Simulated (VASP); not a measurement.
# NaTiO3 (Pm-3m) in VASP: a series of runs

Runs on NaTiO3. Level: r2SCAN. Tasks: single point.

Everything below comes from runs of VASP 6.6.1. Logs are shortened: lines on timing, memory, paths and dates and some standing lists are left out, and cuts for length are marked.

### 1 The cell of the first run

It takes space group Pm-3m (No. 221, cubic). Conventional cell: a = 3.902 Å, b = 3.902 Å, c = 3.902 Å, α = 90.00°, β = 90.00°, γ = 90.00°. Within 3.6 Å of Na (site symmetry m-3m) lie 12 O at 2.76 Å and 8 Ti at 3.38 Å. Ti (site symmetry m-3m) has 6 O at 1.95 Å within 2.6 Å. O (site symmetry 4/mmm) has 2 Ti at 1.95 Å within 2.6 Å.

### 2 Single point, r2SCAN

File POSCAR:

```
NaTiO3
1.0
    3.9023330000      0.0000000000      0.0000000000
    0.0000000000      3.9023330000      0.0000000000
    0.0000000000      0.0000000000      3.9023330000
Na Ti O
1 1 3
Direct
    0.0000000000      0.0000000000      0.0000000000
    0.5000000000      0.5000000000      0.5000000000
    0.5000000000      0.5000000000      0.0000000000
    0.5000000000      0.0000000000      0.5000000000
    0.0000000000      0.5000000000      0.5000000000
```

File INCAR.step1:

```
PREC = Accurate
ENCUT = 660
ISMEAR = 1
SIGMA = 0.15
LREAL = F
LASPH = T
NELM = 120
NBANDS = 26
GGA = PE
ALGO = Normal
EDIFF = 1E-5
LWAVE = T
LCHARG = F
GGA_COMPAT = F
```

File INCAR.step2:

```
PREC = Accurate
ENCUT = 660
EDIFF = 1E-6
ISMEAR = 1
SIGMA = 0.15
LREAL = F
LASPH = T
NELM = 120
ALGO = Normal
ISIF = 2
LWAVE = F
LCHARG = F
METAGGA = R2SCAN
LMIXTAU = T
NBANDS = 26
ISTART = 1
GGA_COMPAT = F
```

File KPOINTS:

```
Automatic mesh
0
Gamma
  4 4 4
```

Potentials or basis: VASP PAW PBE potentials, release 64 (Na_pv, Ti_sv, O).

Command:

```sh
$ cat potpaw_PBE.64/Na_pv/POTCAR potpaw_PBE.64/Ti_sv/POTCAR potpaw_PBE.64/O/POTCAR > POTCAR
$ cp INCAR.step1 INCAR
$ mpirun -np 1 vasp_std > vasp.out
$ cp INCAR.step2 INCAR
$ mpirun -np 1 vasp_std > vasp.out
```

OUTCAR:

```text
PREC = Accurate
   ENCUT = 660
   EDIFF = 1E-6
   ISMEAR = 1
   LREAL = F
   LASPH = T
   NELM = 120
   ISIF = 2
   METAGGA = R2SCAN
   ISTART = 1

 ion  position               nearest neighbor table
   1  0.000  0.000  0.000-
   2  0.500  0.500  0.500-   3 1.95   4 1.95   5 1.95   3 1.95   4 1.95   5 1.95
   3  0.500  0.500  0.000-   2 1.95   2 1.95
   4  0.500  0.000  0.500-   2 1.95   2 1.95
   5  0.000  0.500  0.500-   2 1.95   2 1.95

  LATTYP: Found a simple cubic cell.
 ALAT       =     3.9023330000

  Lattice vectors:

 A1 = (   3.9023330000,   0.0000000000,   0.0000000000)
 A2 = (   0.0000000000,   3.9023330000,   0.0000000000)
 A3 = (   0.0000000000,   0.0000000000,   3.9023330000)

Analysis of symmetry for initial positions (statically):
=====================================================================
 Subroutine PRICEL returns:
 Original cell was already a primitive cell.

 Routine SETGRP: Setting up the symmetry group for a
 simple cubic supercell.

 Subroutine GETGRP returns: Found 48 space group operations
 (whereof 48 operations were pure point group operations)
 out of a pool of 48 trial point group operations.

The static configuration has the point symmetry O_h .

Analysis of symmetry for dynamics (positions and initial velocities):
=====================================================================
 Subroutine PRICEL returns:
 Original cell was already a primitive cell.

 Routine SETGRP: Setting up the symmetry group for a
 simple cubic supercell.

 Subroutine GETGRP returns: Found 48 space group operations
 (whereof 48 operations were pure point group operations)
 out of a pool of 48 trial point group operations.

The dynamic configuration has the point symmetry O_h .

 Subroutine INISYM returns: Found 48 space group operations
 (whereof 48 operations are pure point group operations),
 and found     1 'primitive' translations

----------------------------------------------------------------------------------------

                                     Primitive cell

  volume of cell :      59.4255

  direct lattice vectors                    reciprocal lattice vectors
     3.902333000  0.000000000  0.000000000     0.256256962  0.000000000  0.000000000
     0.000000000  3.902333000  0.000000000     0.000000000  0.256256962  0.000000000
     0.000000000  0.000000000  3.902333000     0.000000000  0.000000000  0.256256962

  length of vectors
     3.902333000  3.902333000  3.902333000     0.256256962  0.256256962  0.256256962

  position of ions in fractional coordinates (direct lattice)
     0.000000000  0.000000000  0.000000000
     0.500000000  0.500000000  0.500000000
     0.500000000  0.500000000  0.000000000
     0.500000000  0.000000000  0.500000000
     0.000000000  0.500000000  0.500000000

  ion indices of the primitive-cell ions
   primitive index   ion index
                 1           1
                 2           2
                 3           3
                 4           4
                 5           5

----------------------------------------------------------------------------------------

 KPOINTS: Automatic mesh

Automatic generation of k-mesh.
 Grid dimensions read from file:
 generate k-points for:    4    4    4

 Generating k-lattice:

  Cartesian coordinates                     Fractional coordinates (reciprocal lattice)
     0.064064241  0.000000000  0.000000000     0.250000000  0.000000000  0.000000000
     0.000000000  0.064064241  0.000000000     0.000000000  0.250000000  0.000000000
     0.000000000  0.000000000  0.064064241     0.000000000  0.000000000  0.250000000

  Length of vectors
     0.064064241  0.064064241  0.064064241

  Shift w.r.t. Gamma in fractional coordinates (k-lattice)
     0.000000000  0.000000000  0.000000000

 Subroutine IBZKPT returns following result:
 ===========================================

 Found     10 irreducible k-points:

 Following reciprocal coordinates:
            Coordinates               Weight
  0.000000  0.000000  0.000000      1.000000
  0.250000  0.000000  0.000000      6.000000
  0.500000  0.000000  0.000000      3.000000
  0.250000  0.250000  0.000000     12.000000
  0.500000  0.250000  0.000000     12.000000
  0.500000  0.500000  0.000000      3.000000
  0.250000  0.250000  0.250000      8.000000
  0.500000  0.250000  0.250000     12.000000
  0.500000  0.500000  0.250000      6.000000
  0.500000  0.500000  0.500000      1.000000
   k-points           NKPTS =     10   k-points in BZ     NKDIM =     10   number of bands    NBANDS=     26
   number of dos      NEDOS =    301   number of ions     NIONS =      5
   total plane-waves  NPLWV =  46656
   dimension x,y,z NGX =    36 NGY =   36 NGZ =   36
   dimension x,y,z NGXF=    72 NGYF=   72 NGZF=   72
   ions per type =               1   1   3
   NGX,Y,Z   is equivalent  to a cutoff of  15.34, 15.34, 15.34 a.u.
   NGXF,Y,Z  is equivalent  to a cutoff of  30.67, 30.67, 30.67 a.u.
 SYSTEM =  unknown system
   PREC   = accura    normal or accurate (medium, high low for compatibility)
   ISTART =      1    job   : 0-new  1-cont  2-samecut
   ICHARG =      0    charge: 1-file 2-atom 10-const
   ISPIN  =      1    spin polarized calculation?
   LNONCOLLINEAR =      F non collinear calculations
   LSORBIT =      F    spin-orbit coupling
   LASPH  =      T    aspherical Exc in radial PAW
   ENCUT  =  660.0 eV  48.51 Ry    6.96 a.u.   8.17  8.17  8.17*2*pi/ulx,y,z
   NELM   =    120;   NELMIN=  2; NELMDL=  0     # of ELM steps
   EDIFF  = 0.1E-05   stopping-criterion for ELM
   LREAL  =      F    real-space projection
   EDIFFG = 0.1E-04   stopping-criterion for IOM
   NSW    =      0    number of steps for IOM
   IBRION =     -1    ionic relax: 0-MD 1-quasi-New 2-CG
   NFREE  =      0    steps in history (QN), initial steepest desc. (CG)
   ISIF   =      2    stress and relaxation
   ISYM   =      2    0-nonsym 1-usesym 2-fastsym
   POTIM  = 0.5000    time-step for ionic-motion
   TEBEG  =    0.0;   TEEND  =   0.0 temperature during run
   PSTRESS=    0.0 pullay stress
   NELECT =      37.0000    total number of electrons
   NUPDOWN=      -1.0000    fix difference up-down
   EMIN   =  10.00;   EMAX   =-10.00  energy-range for DOS
   EFERMI =   0.00;   METHOD = LEGACY
   ISMEAR =     1;   SIGMA  =   0.15  broadening in eV -4-tet -1-fermi 0-gaus
   EFERMI_NEDOS =   21; number of points for ismear=-14 and -15
   IALGO  =     38    algorithm
   IMIX   =      4    mixing-type and parameters
     AMIX     =   0.40;   BMIX     =  1.00
     AMIX_MAG =   1.60;   BMIX_MAG =  1.00
  volume/ion in A,a.u.               =      11.89        80.20
  Fermi-wavevector in a.u.,A,eV,Ry     =   1.397927  2.641698 26.588494  1.954199
  Thomas-Fermi vector in A             =   2.521135
   LORBIT       =      0    0 simple, 1 ext, 2 COOP (PROOUT), +10 PAW based schemes
   METAGGA = R2SCAN    functional components
   LHFCALC =     F    Hartree Fock is set to
   AEXX    =    0.0000 exact exchange contribution
   IVDW    =     0    specifies the selected vdW correction
   LEPSILON=     F    determine dielectric tensor
   LRPA    =     F    only Hartree local field effects (RPA)
 non-spin polarized calculation
 Methfessel and Paxton  Order N= 1 SIGMA  =   0.15
  energy-cutoff  :      660.00
  volume of cell :       59.43
 maximum number of plane-waves:      2320
 NGX is ok and might be reduce to    36
   NGX = 17   NGY = 17   NGZ = 17

 number of electron      37.0000016 magnetization

 Free energy of the ion-electron system (eV)
  ---------------------------------------------------
  ext. energy  EPLUGINS =         0.00000000
  ---------------------------------------------------
  free energy    TOTEN  =       -46.53043438 eV

  energy without entropy =      -46.52768676  energy(sigma->0) =      -46.52951851

 E-fermi :   1.5677     XC(G=0): -10.9062

 val. band max:        1.5569584230   @ k =   0.5000   0.2500   0.0000
 cond. band min:       1.6696055376   @ k =   0.5000   0.2500   0.2500
 fundamental gap:      0.1126471146
 Fermi energy:         1.5676939446

 k-point     1 :       0.0000    0.0000    0.0000
  band No.  band energies     occupation
      1     -56.6657      2.00000
      2     -31.8450      2.00000
      3     -31.8450      2.00000
      4     -31.8450      2.00000
      5     -20.4224      2.00000
      6     -20.4224      2.00000
[... 18 lines left out ...]
     25       8.1779      0.00000
     26      14.2515      0.00000

 k-point     2 :       0.2500    0.0000    0.0000
  band No.  band energies     occupation
      1     -56.6649      2.00000
      2     -31.8849      2.00000
      3     -31.8436      2.00000
      4     -31.8436      2.00000
      5     -20.4369      2.00000
      6     -20.4216      2.00000
[... 18 lines left out ...]
     25       9.2894      0.00000
     26      13.5172      0.00000

 k-point     3 :       0.5000    0.0000    0.0000
  band No.  band energies     occupation
      1     -56.6640      2.00000
      2     -31.9243      2.00000
      3     -31.8423      2.00000
      4     -31.8423      2.00000
      5     -20.4511      2.00000
      6     -20.4209      2.00000
[... 18 lines left out ...]
     25      11.2521      0.00000
     26      11.7688      0.00000

 k-point     4 :       0.2500    0.2500    0.0000
  band No.  band energies     occupation
      1     -56.6640      2.00000
      2     -31.8836      2.00000
      3     -31.8833      2.00000
      4     -31.8423      2.00000
      5     -20.4359      2.00000
      6     -20.4310      2.00000
[... 18 lines left out ...]
     25      10.1244      0.00000
     26      13.9084      0.00000

 k-point     5 :       0.5000    0.2500    0.0000
  band No.  band energies     occupation
      1     -56.6632      2.00000
      2     -31.9228      2.00000
      3     -31.8821      2.00000
      4     -31.8410      2.00000
      5     -20.4451      2.00000
      6     -20.4301      2.00000
[... 18 lines left out ...]
     25      11.7045      0.00000
     26      12.5177      0.00000

 k-point     6 :       0.5000    0.5000    0.0000
  band No.  band energies     occupation
      1     -56.6624      2.00000
      2     -31.9214      2.00000
      3     -31.9214      2.00000
      4     -31.8397      2.00000
      5     -20.4392      2.00000
      6     -20.4392      2.00000
[... 18 lines left out ...]
     25      12.6033      0.00000
     26      13.4790      0.00000

 k-point     7 :       0.2500    0.2500    0.2500
  band No.  band energies     occupation
      1     -56.6632      2.00000
      2     -31.8825      2.00000
      3     -31.8819      2.00000
      4     -31.8819      2.00000
      5     -20.4342      2.00000
      6     -20.4289      2.00000
[... 18 lines left out ...]
     25      10.7676      0.00000
     26      14.4822      0.00000

 k-point     8 :       0.5000    0.2500    0.2500
  band No.  band energies     occupation
      1     -56.6624      2.00000
      2     -31.9213      2.00000
      3     -31.8809      2.00000
      4     -31.8804      2.00000
      5     -20.4405      2.00000
      6     -20.4292      2.00000
[... 18 lines left out ...]
     25      11.7846      0.00000
     26      13.1351      0.00000

 k-point     9 :       0.5000    0.5000    0.2500
  band No.  band energies     occupation
      1     -56.6616      2.00000
      2     -31.9198      2.00000
      3     -31.9198      2.00000
      4     -31.8792      2.00000
      5     -20.4361      2.00000
      6     -20.4361      2.00000
[... 18 lines left out ...]
     25      11.7304      0.00000
     26      14.0254      0.00000

 k-point    10 :       0.5000    0.5000    0.5000
  band No.  band energies     occupation
      1     -56.6607      2.00000
      2     -31.9183      2.00000
      3     -31.9183      2.00000
      4     -31.9183      2.00000
      5     -20.4329      2.00000
      6     -20.4329      2.00000
[... 18 lines left out ...]
     25      11.0302      0.00000
     26      15.3096      0.00000

------------------------ aborting loop because EDIFF is reached ----------------------------------------

  FORCE on cell =-STRESS in cart. coord.  units (eV):
  Direction    XX          YY          ZZ          XY          YZ          ZX
  --------------------------------------------------------------------------------------
  -------------------------------------------------------------------------------------
  Total       -1.9538691     -1.9538691     -1.9538691      0.0000000     -0.0000000      0.0000000
  in kB      -52.6784594    -52.6784594    -52.6784594      0.0000000     -0.0000000      0.0000000
  external PRESSURE =     -52.6784594 kB  Pullay stress =       0.0000000 kB

 VOLUME and BASIS-vectors are now :
 -----------------------------------------------------------------------------
  energy-cutoff  :      660.00
  volume of cell :       59.43
      direct lattice vectors                 reciprocal lattice vectors
     3.902333000  0.000000000  0.000000000     0.256256962  0.000000000  0.000000000
     0.000000000  3.902333000  0.000000000     0.000000000  0.256256962  0.000000000
     0.000000000  0.000000000  3.902333000     0.000000000  0.000000000  0.256256962

 POSITION                                       TOTAL-FORCE (eV/Angst)
 -----------------------------------------------------------------------------------
      0.00000      0.00000      0.00000         0.000000      0.000000      0.000000
      1.95117      1.95117      1.95117         0.000000      0.000000      0.000000
      1.95117      1.95117      0.00000         0.000000      0.000000      0.000000
      1.95117      0.00000      1.95117         0.000000      0.000000      0.000000
      0.00000      1.95117      1.95117         0.000000      0.000000      0.000000
 -----------------------------------------------------------------------------------
    total drift:                                0.000000      0.000000      0.000000

  FREE ENERGIE OF THE ION-ELECTRON SYSTEM (eV)
  ---------------------------------------------------
  free  energy   TOTEN  =       -46.5304343847 eV

  energy  without entropy=      -46.5276867564  energy(sigma->0) =      -46.52951851
```

Wall time 2.3 min (1 thread of Intel Xeon 8259CL, shared host); peak memory 0.22 GiB.

Results:

| Item | Value |
| --- | --- |
| Free energy | -46.5304 eV |
| Pressure | -5.3 GPa |
| Band gap on the k mesh | zero (an odd number of electrons rules out a gap without spin polarisation) |

Levels at points of the mesh, in eV from the Fermi level:
| k point | band 17 | band 18 | band 19 | band 20 | band 21 | band 22 |
| --- | --- | --- | --- | --- | --- | --- |
| (0.00, 0.00, 0.00) | -0.11 | -0.11 | -0.11 | 3.03 | 3.03 | 3.03 |
| (0.50, 0.00, 0.00) | -0.92 | -0.24 | -0.24 | 3.08 | 4.69 | 4.69 |
| (0.50, 0.50, 0.00) | -1.36 | -1.36 | 0.50 | 4.70 | 4.70 | 5.32 |
| (0.50, 0.50, 0.50) | 0.52 | 0.52 | 0.52 | 5.34 | 5.34 | 5.34 |

Caveat: the k points lie up to 0.40 Å⁻¹ apart, too coarse for converged energies and pressures of a metal; the PAW data sets were made with another functional, which shifts forces and pressure a little; an odd number of electrons without spin polarisation forces a metal; a magnetic or distorted state may lie lower; semilocal functionals often make such compounds metallic where correlation or magnetic order opens a gap, which also shifts bond lengths.

### 3 Single point, r2SCAN

POSCAR is that of step 2.

File INCAR.step1:

```
SYSTEM = NaTiO3
  PREC = Accurate
  ENCUT = 660
  ISMEAR = 1
  SIGMA = 0.15
  LREAL = .FALSE.
  LASPH = .TRUE.
  NELM = 120
  NBANDS = 26
  GGA = PE
  ALGO = Normal
  EDIFF = 1E-5
  LWAVE = .TRUE.
  LCHARG = .FALSE.
  GGA_COMPAT = .FALSE.
```

File INCAR.step2:

```
SYSTEM = NaTiO3
  PREC = Accurate
  ENCUT = 660
  EDIFF = 1E-6
  ISMEAR = 1
  SIGMA = 0.15
  LREAL = .FALSE.
  LASPH = .TRUE.
  NELM = 120
  ALGO = Normal
  ISIF = 2
  LWAVE = .FALSE.
  LCHARG = .FALSE.
  METAGGA = R2SCAN
  LMIXTAU = .TRUE.
  NBANDS = 26
  ISTART = 1
  GGA_COMPAT = .FALSE.
```

File KPOINTS:

```
regular mesh
0
G
  5 5 5
  0 0 0
```

Potentials or basis: VASP PAW PBE potentials, release 64 (Na_pv, Ti_sv, O).

Command:

```sh
$ cat potpaw_PBE.64/Na_pv/POTCAR potpaw_PBE.64/Ti_sv/POTCAR potpaw_PBE.64/O/POTCAR > POTCAR
$ cp INCAR.step1 INCAR
$ mpirun -np 1 vasp_std > vasp.out
$ cp INCAR.step2 INCAR
$ mpirun -np 1 vasp_std > vasp.out
```

Run time: 2.9 min. Hardware: 1 thread of Intel Xeon 8259CL, shared host; peak memory 0.22 GiB.

It converged, with:

```yaml
Free_energy: -46.6462 eV
Pressure: -5.8 GPa
Band_gap_on_the_k_mesh: zero (an odd number of electrons rules out a gap without spin polarisation)
```

Levels at points of the mesh, in eV from the Fermi level:
```tsv
k point	band 15	band 16	band 17	band 18	band 19	band 20	band 21	band 22	band 23	band 24
(0.00, 0.00, 0.00)	-0.51	-0.51	-0.06	-0.06	-0.06	3.10	3.10	3.10	5.15	5.15
```

Caveat: the cell stands under tension; the PAW data sets were made with another functional, which shifts forces and pressure a little; an odd number of electrons without spin polarisation forces a metal; a magnetic or distorted state may lie lower; semilocal functionals often make such compounds metallic where correlation or magnetic order opens a gap, which also shifts bond lengths.

The gap in the log of VASP goes by the Fermi energy; the results here count the filled bands.